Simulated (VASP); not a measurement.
# ThSiO4 (P2_1/c) in VASP: electric field gradients with r2SCAN

Aim: the electric field gradients of ThSiO4 with r2SCAN.

All numbers are computed with VASP 6.6.1; they aren't measurements. Logs are shortened: lines on timing, memory, paths and dates and some standing lists are left out, and cuts for length are marked.

### 1 The cell of the first run

The structure is monoclinic, space group P2_1/c (No. 14). The conventional cell has a = 6.500 Å, b = 6.974 Å, c = 8.097 Å, α = 90.00°, β = 125.95°, γ = 90.00°. Th (site symmetry 1) has 13 O at 2.39 to 4.12 Å and 7 Si at 3.20 to 3.79 Å and 3 Th at 4.08 to 4.11 Å within 4.2 Å. Within 2.2 Å of Si (site symmetry 1) lie 4 O at 1.63 to 1.64 Å. Within 2.2 Å of O (site symmetry 1) lie 1 Si at 1.64 Å. Within 2.2 Å of O (site symmetry 1) lie 1 Si at 1.64 Å. Within 2.2 Å of O (site symmetry 1) lie 1 Si at 1.63 Å. O (site symmetry 1) has 1 Si at 1.64 Å within 2.2 Å.

### 2 Electric field gradients, r2SCAN

Input file POSCAR:

```
ThSiO4
1.0
    6.5000000000      0.0000000000      0.0000000000
    0.0000000000      6.9740000000      0.0000000000
   -4.7533227984      0.0000000000      6.5552860161
Th Si O
4 4 16
Direct
    0.8160310478      0.1542151845      0.7173263951
    0.1839689522      0.6542151845      0.7826736049
    0.1839689522      0.8457848155      0.2826736049
    0.8160310478      0.3457848155      0.2173263951
    0.3104605091      0.1626770301      0.6980996130
    0.6895394909      0.6626770301      0.8019003870
    0.6895394909      0.8373229699      0.3019003870
    0.3104605091      0.3373229699      0.1980996130
    0.1065987271      0.3404622559      0.6111223538
    0.8934012729      0.8404622559      0.8888776462
    0.8934012729      0.6595377441      0.3888776462
    0.1065987271      0.1595377441      0.1111223538
    0.3460051394      0.1065769808      0.5197757920
    0.6539948606      0.6065769808      0.9802242080
    0.6539948606      0.8934230192      0.4802242080
    0.3460051394      0.3934230192      0.0197757920
    0.6043785451      0.2141082343      0.8813048391
    0.3956214549      0.7141082343      0.6186951609
    0.3956214549      0.7858917657      0.1186951609
    0.6043785451      0.2858917657      0.3813048391
    0.8233032699      0.4974336812      0.7505845797
    0.1766967301      0.9974336812      0.7494154203
    0.1766967301      0.5025663188      0.2494154203
    0.8233032699      0.0025663188      0.2505845797
```

Input file INCAR.step1:

```
SYSTEM = ThSiO4
  PREC = Accurate
  ENCUT = 910
  ISMEAR = -1
  SIGMA = 0.02
  LREAL = Auto
  LASPH = .True.
  NELM = 200
  NBANDS = 98
  GGA = PE
  ALGO = Normal
  EDIFF = 1E-5
  LWAVE = .True.
  LCHARG = .False.
  GGA_COMPAT = .False.
  LMAXMIX = 6
```

Input file INCAR.step2:

```
SYSTEM = ThSiO4
  PREC = Accurate
  ENCUT = 910
  EDIFF = 1E-7
  ISMEAR = -1
  SIGMA = 0.02
  LREAL = Auto
  LASPH = .True.
  NELM = 200
  ALGO = Normal
  ISIF = 2
  LWAVE = .False.
  LCHARG = .False.
  METAGGA = R2SCAN
  LMIXTAU = .True.
  LEFG = .True.
  NBANDS = 98
  ISTART = 1
  GGA_COMPAT = .False.
  LMAXMIX = 6
```

Input file KPOINTS:

```
regular mesh
0
Gamma
  4 3 3
  0 0 0
```

Potentials or basis: VASP PAW PBE potentials, release 64 (Th, Si, O_h).

On the command line:

```
$ cat potpaw_PBE.64/Th/POTCAR potpaw_PBE.64/Si/POTCAR potpaw_PBE.64/O_h/POTCAR > POTCAR
$ cp INCAR.step1 INCAR
$ mpirun -np 1 vasp_std > vasp.out
$ cp INCAR.step2 INCAR
$ mpirun -np 1 vasp_std > vasp.out
```

OUTCAR:

```text
SYSTEM = ThSiO4
   PREC = Accurate
   ENCUT = 910
   EDIFF = 1E-7
   ISMEAR = -1
   LREAL = Auto
   LASPH = .True.
   NELM = 200
   ISIF = 2
   METAGGA = R2SCAN
   ISTART = 1

 ion  position               nearest neighbor table
   1  0.816  0.154  0.717-  15 2.39  20 2.40  21 2.41  17 2.44  22 2.46  10 2.48  13 2.50  12 2.58
                             5 3.20   5 3.31
   2  0.184  0.654  0.783-  16 2.39  19 2.40  22 2.41  18 2.44  21 2.46   9 2.48  14 2.50  11 2.58
                             6 3.20   6 3.31
   3  0.184  0.846  0.283-  13 2.39  18 2.40  23 2.41  19 2.44  24 2.46  12 2.48  15 2.50  10 2.58
                             7 3.20   7 3.31
   4  0.816  0.346  0.217-  14 2.39  17 2.40  24 2.41  20 2.44  23 2.46  11 2.48  16 2.50   9 2.58
                             8 3.20   8 3.31
   5  0.310  0.163  0.698-  17 1.63  22 1.64  13 1.64   9 1.64   1 3.20   1 3.31
   6  0.690  0.663  0.802-  18 1.63  21 1.64  14 1.64  10 1.64   2 3.20   2 3.31
   7  0.690  0.837  0.302-  19 1.63  24 1.64  15 1.64  11 1.64   3 3.20   3 3.31
   8  0.310  0.337  0.198-  20 1.63  23 1.64  16 1.64  12 1.64   4 3.20   4 3.31
   9  0.107  0.340  0.611-   5 1.64   2 2.48   4 2.58
  10  0.893  0.840  0.889-   6 1.64   1 2.48   3 2.58
  11  0.893  0.660  0.389-   7 1.64   4 2.48   2 2.58
  12  0.107  0.160  0.111-   8 1.64   3 2.48   1 2.58
  13  0.346  0.107  0.520-   5 1.64   3 2.39   1 2.50
  14  0.654  0.607  0.980-   6 1.64   4 2.39   2 2.50
[... 8 lines left out ...]
  23  0.177  0.503  0.249-   8 1.64   3 2.41   4 2.46
  24  0.823  0.003  0.251-   7 1.64   4 2.41   3 2.46

  LATTYP: Found a simple monoclinic cell.
 ALAT       =     6.5000000000
 B/A-ratio  =     1.0729230769
 C/A-ratio  =     1.0436923077
 COS(beta)  =    -0.2574701064

  Lattice vectors:

 A1 = (   6.5000000000,   0.0000000000,   0.0000000000)
 A2 = (   0.0000000000,  -6.9740000000,   0.0000000000)
 A3 = (  -1.7466772016,   0.0000000000,  -6.5552860161)

Analysis of symmetry for initial positions (statically):
=====================================================================
 Subroutine PRICEL returns:
 Original cell was already a primitive cell.

 Routine SETGRP: Setting up the symmetry group for a
 simple monoclinic supercell.

 Subroutine GETGRP returns: Found  4 space group operations
 (whereof  2 operations were pure point group operations)
 out of a pool of  4 trial point group operations.

The static configuration has the point symmetry S_2 .
 The point group associated with its full space group is C_2h.

Analysis of symmetry for dynamics (positions and initial velocities):
=====================================================================
 Subroutine PRICEL returns:
 Original cell was already a primitive cell.

 Routine SETGRP: Setting up the symmetry group for a
 simple monoclinic supercell.

 Subroutine GETGRP returns: Found  4 space group operations
 (whereof  2 operations were pure point group operations)
 out of a pool of  4 trial point group operations.

The dynamic configuration has the point symmetry S_2 .
 The point group associated with its full space group is C_2h.

 Subroutine INISYM returns: Found  4 space group operations
 (whereof  2 operations are pure point group operations),
 and found     1 'primitive' translations

----------------------------------------------------------------------------------------

                                     Primitive cell

  volume of cell :     297.1577

  direct lattice vectors                    reciprocal lattice vectors
     6.500000000  0.000000000  0.000000000     0.153846154  0.000000000  0.111555839
     0.000000000  6.974000000  0.000000000     0.000000000  0.143389733  0.000000000
    -4.753322798  0.000000000  6.555286016     0.000000000  0.000000000  0.152548645

  length of vectors
     6.500000000  6.974000000  8.097274380     0.190035113  0.143389733  0.152548645

  position of ions in fractional coordinates (direct lattice)
     0.816031048  0.154215185  0.717326395
     0.183968952  0.654215185  0.782673605
     0.183968952  0.845784815  0.282673605
     0.816031048  0.345784815  0.217326395
     0.310460509  0.162677030  0.698099613
[... 115 lines left out ...]
   POTIM  = 0.5000    time-step for ionic-motion
   TEBEG  =    0.0;   TEEND  =   0.0 temperature during run
   PSTRESS=    0.0 pullay stress
   NELECT =     160.0000    total number of electrons
   NUPDOWN=      -1.0000    fix difference up-down
   EMIN   =  10.00;   EMAX   =-10.00  energy-range for DOS
   EFERMI =   0.00;   METHOD = LEGACY
   ISMEAR =    -1;   SIGMA  =   0.02  broadening in eV -4-tet -1-fermi 0-gaus
   EFERMI_NEDOS =   21; number of points for ismear=-14 and -15
   IALGO  =     38    algorithm
   IMIX   =      4    mixing-type and parameters
     AMIX     =   0.40;   BMIX     =  1.00
     AMIX_MAG =   1.60;   BMIX_MAG =  1.00
  volume/ion in A,a.u.               =      12.38        83.55
  Fermi-wavevector in a.u.,A,eV,Ry     =   1.331841  2.516815 24.134035  1.773802
  Thomas-Fermi vector in A             =   2.460822
   LORBIT       =      0    0 simple, 1 ext, 2 COOP (PROOUT), +10 PAW based schemes
   METAGGA = R2SCAN    functional components
   LHFCALC =     F    Hartree Fock is set to
   AEXX    =    0.0000 exact exchange contribution
   IVDW    =     0    specifies the selected vdW correction
   LEPSILON=     F    determine dielectric tensor
   LRPA    =     F    only Hartree local field effects (RPA)
 non-spin polarized calculation
  energy-cutoff  :      910.00
  volume of cell :      297.16
 maximum number of plane-waves:     18559
   NGX = 31   NGY = 35   NGZ = 39

 number of electron     160.0000007 magnetization

 Free energy of the ion-electron system (eV)
  ---------------------------------------------------
  ext. energy  EPLUGINS =         0.00000000
  ---------------------------------------------------
  free energy    TOTEN  =      -512.14092960 eV

  energy without entropy =     -512.14092960  energy(sigma->0) =     -512.14092960

 E-fermi :   4.8532     XC(G=0): -11.5279

 val. band max:        4.3869502678   @ k =   0.5000   0.0000   0.0000
 cond. band min:       9.8383190867   @ k =  -0.2500   0.0000   0.3333
 fundamental gap:      5.4513688189
 Fermi energy:         4.8531510022

 k-point     1 :       0.0000    0.0000    0.0000
  band No.  band energies     occupation
      1     -33.4566      2.00000
      2     -33.4212      2.00000
      3     -33.4169      2.00000
      4     -33.4135      2.00000
      5     -15.1746      2.00000
      6     -15.0884      2.00000
[... 1319 lines left out ...]
     91      10.2930      0.00000
     92      10.3341      0.00000
 [bands above 92 left out]

------------------------ aborting loop because EDIFF is reached ----------------------------------------

  FORCE on cell =-STRESS in cart. coord.  units (eV):
  Direction    XX          YY          ZZ          XY          YZ          ZX
  --------------------------------------------------------------------------------------
  -------------------------------------------------------------------------------------
  Total       -1.1242568     -0.8473284     -1.2403716      0.0000000      0.0000000      0.0424668
  in kB       -6.0616261     -4.5685187     -6.6876797      0.0000000      0.0000000      0.2289669
  external PRESSURE =      -5.7726082 kB  Pullay stress =       0.0000000 kB

 VOLUME and BASIS-vectors are now :
 -----------------------------------------------------------------------------
  energy-cutoff  :      910.00
  volume of cell :      297.16
      direct lattice vectors                 reciprocal lattice vectors
     6.500000000  0.000000000  0.000000000     0.153846154  0.000000000  0.111555839
     0.000000000  6.974000000  0.000000000     0.000000000  0.143389733  0.000000000
    -4.753322798  0.000000000  6.555286016     0.000000000  0.000000000  0.152548645

 POSITION                                       TOTAL-FORCE (eV/Angst)
 -----------------------------------------------------------------------------------
      1.89452      1.07550      4.70228         0.007180     -0.002818      0.017497
     -2.52450      4.56250      5.13065        -0.007180     -0.002818     -0.017497
     -0.14784      5.89850      1.85301        -0.007180      0.002818     -0.017497
      4.27118      2.41150      1.42464         0.007180      0.002818      0.017497
     -1.30030      1.13451      4.57624         0.039545      0.026141     -0.036863
      0.67032      4.62151      5.25669        -0.039545      0.026141      0.036863
[... 16 lines left out ...]
     -0.03702      3.50490      1.63499         0.303729     -0.311717     -0.107838
      4.16036      0.01790      1.64265        -0.303729     -0.311717      0.107838
 -----------------------------------------------------------------------------------
    total drift:                               -0.000000      0.000000      0.000000

  FREE ENERGIE OF THE ION-ELECTRON SYSTEM (eV)
  ---------------------------------------------------
  free  energy   TOTEN  =      -512.1409296003 eV

  energy  without entropy=     -512.1409296003  energy(sigma->0) =     -512.14092960

 Electric field gradients (V/A^2)
---------------------------------------------------------------------
 ion       V_xx      V_yy      V_zz      V_xy      V_xz      V_yz
---------------------------------------------------------------------
   1     203.451  -154.977   -48.474   193.873   118.166    34.204
   2     203.451  -154.977   -48.474  -193.873   118.166   -34.204
   3     203.451  -154.977   -48.474   193.873   118.166    34.204
   4     203.451  -154.977   -48.474  -193.873   118.166   -34.204
   5     -18.474    10.823     7.651    -3.405    -7.296     3.987
   6     -18.474    10.823     7.651     3.405    -7.296    -3.987
[... 16 lines left out ...]
  23      18.158    12.744   -30.902   -27.789    -7.048     2.806
  24      18.158    12.744   -30.902    27.789    -7.048    -2.806
---------------------------------------------------------------------

 Electric field gradients after diagonalization (V/A^2)
 (convention: |V_zz| > |V_xx| > |V_yy|)
----------------------------------------------------------------------
 ion       V_xx      V_yy      V_zz     asymmetry (V_yy - V_xx)/ V_zz
----------------------------------------------------------------------
   1    -241.336   -86.497   327.833       0.472
   2    -241.336   -86.497   327.833       0.472
   3    -241.336   -86.497   327.833       0.472
   4    -241.336   -86.497   327.833       0.472
   5      15.030     5.515   -20.545       0.463
   6      15.030     5.515   -20.545       0.463
[... 16 lines left out ...]
  23     -31.935   -12.111    44.046       0.450
  24     -31.935   -12.111    44.046       0.450
----------------------------------------------------------------------

           NMR quadrupolar parameters

 Cq : quadrupolar parameter    Cq=e*Q*V_zz/h
 eta: asymmetry parameters     (V_yy - V_xx)/ V_zz
 Q  : nuclear electric quadrupole moment in mb (millibarn)
----------------------------------------------------------------------
 ion       Cq(MHz)       eta       Q (mb)
----------------------------------------------------------------------
   1       0.793       0.472       1.000
   2       0.793       0.472       1.000
   3       0.793       0.472       1.000
   4       0.793       0.472       1.000
   5      -0.050       0.463       1.000
   6      -0.050       0.463       1.000
[... 16 lines left out ...]
  23       0.107       0.450       1.000
  24       0.107       0.450       1.000
----------------------------------------------------------------------
```

Run time: 1.7 h. Hardware: 1 thread of Intel Xeon Platinum 8488C (Sapphire Rapids), shared host; peak memory 1.2 GiB.

What came out:

```yaml
Free_energy: -512.1409 eV
Pressure: -0.6 GPa
Largest_force: 0.448 eV/Å
Band_gap_on_the_k_mesh: 5.45 eV (least direct gap 5.56 eV)
Largest_electric_field_gradient_by_atom: Th +327.8; Si -20.5; O +31.1, +33.3, +41.1, +44.0 (each value once) V/Å²
```

Forces in eV/Å, atoms in the order of the input:
```
Th   0.007 -0.003  0.017
Th  -0.007 -0.003 -0.017
Th  -0.007  0.003 -0.017
Th   0.007  0.003  0.017
Si   0.040  0.026 -0.037
Si  -0.040  0.026  0.037
Si  -0.040 -0.026  0.037
Si   0.040 -0.026 -0.037
O    0.231 -0.340  0.168
O   -0.231 -0.340 -0.168
O   -0.231  0.340 -0.168
O    0.231  0.340  0.168
O   -0.293  0.100  0.285
O    0.293  0.100 -0.285
O    0.293 -0.100 -0.285
O   -0.293 -0.100  0.285
O   -0.289 -0.076 -0.330
O    0.289 -0.076  0.330
O    0.289  0.076  0.330
O   -0.289  0.076 -0.330
O   -0.304  0.312  0.108
O    0.304  0.312 -0.108
O    0.304 -0.312 -0.108
O   -0.304 -0.312  0.108
```

Levels at points of the mesh, in eV from the valence-band top:
```
           k point  band 76  band 77  band 78  band 79  band 80  band 81  band 82  band 83  band 84  band 85
(0.00, 0.00, 0.00)    -0.48    -0.45    -0.40    -0.22    -0.20     5.51     5.59     5.60     5.68     5.69
(0.50, 0.00, 0.00)    -0.59    -0.51    -0.46    -0.40     0.00     5.58     5.58     5.59     5.66     5.74
```

Electric field gradients, principal values (V/Å²):
| atom | least | middle | greatest (by size) |
| --- | --- | --- | --- |
| 1 Th | -86.497 | -241.336 | 327.833 |
| 2 Th | -86.497 | -241.336 | 327.833 |
| 3 Th | -86.497 | -241.336 | 327.833 |
| 4 Th | -86.497 | -241.336 | 327.833 |
| 5 Si | 5.515 | 15.030 | -20.545 |
| 6 Si | 5.515 | 15.030 | -20.545 |
| 7 Si | 5.515 | 15.030 | -20.545 |
| 8 Si | 5.515 | 15.030 | -20.545 |
| 9 O | -10.506 | -20.585 | 31.092 |
| 10 O | -10.506 | -20.585 | 31.092 |
| 11 O | -10.506 | -20.585 | 31.092 |
| 12 O | -10.506 | -20.585 | 31.092 |
| 13 O | -8.007 | -25.317 | 33.324 |
| 14 O | -8.007 | -25.317 | 33.324 |
| 15 O | -8.007 | -25.317 | 33.324 |
| 16 O | -8.007 | -25.317 | 33.324 |
| 17 O | -8.848 | -32.227 | 41.075 |
| 18 O | -8.848 | -32.227 | 41.075 |
| 19 O | -8.848 | -32.227 | 41.075 |
| 20 O | -8.848 | -32.227 | 41.075 |
| 21 O | -12.111 | -31.935 | 44.046 |
| 22 O | -12.111 | -31.935 | 44.046 |
| 23 O | -12.111 | -31.935 | 44.046 |
| 24 O | -12.111 | -31.935 | 44.046 |

Caveat: without QUAD_EFG the Cq values of the log hold for a quadrupole moment of 1 mb, not for the nuclei; the PAW data sets were made with another functional, which shifts forces and pressure a little; spin-orbit coupling is left out, which moves the levels of the heavy elements.
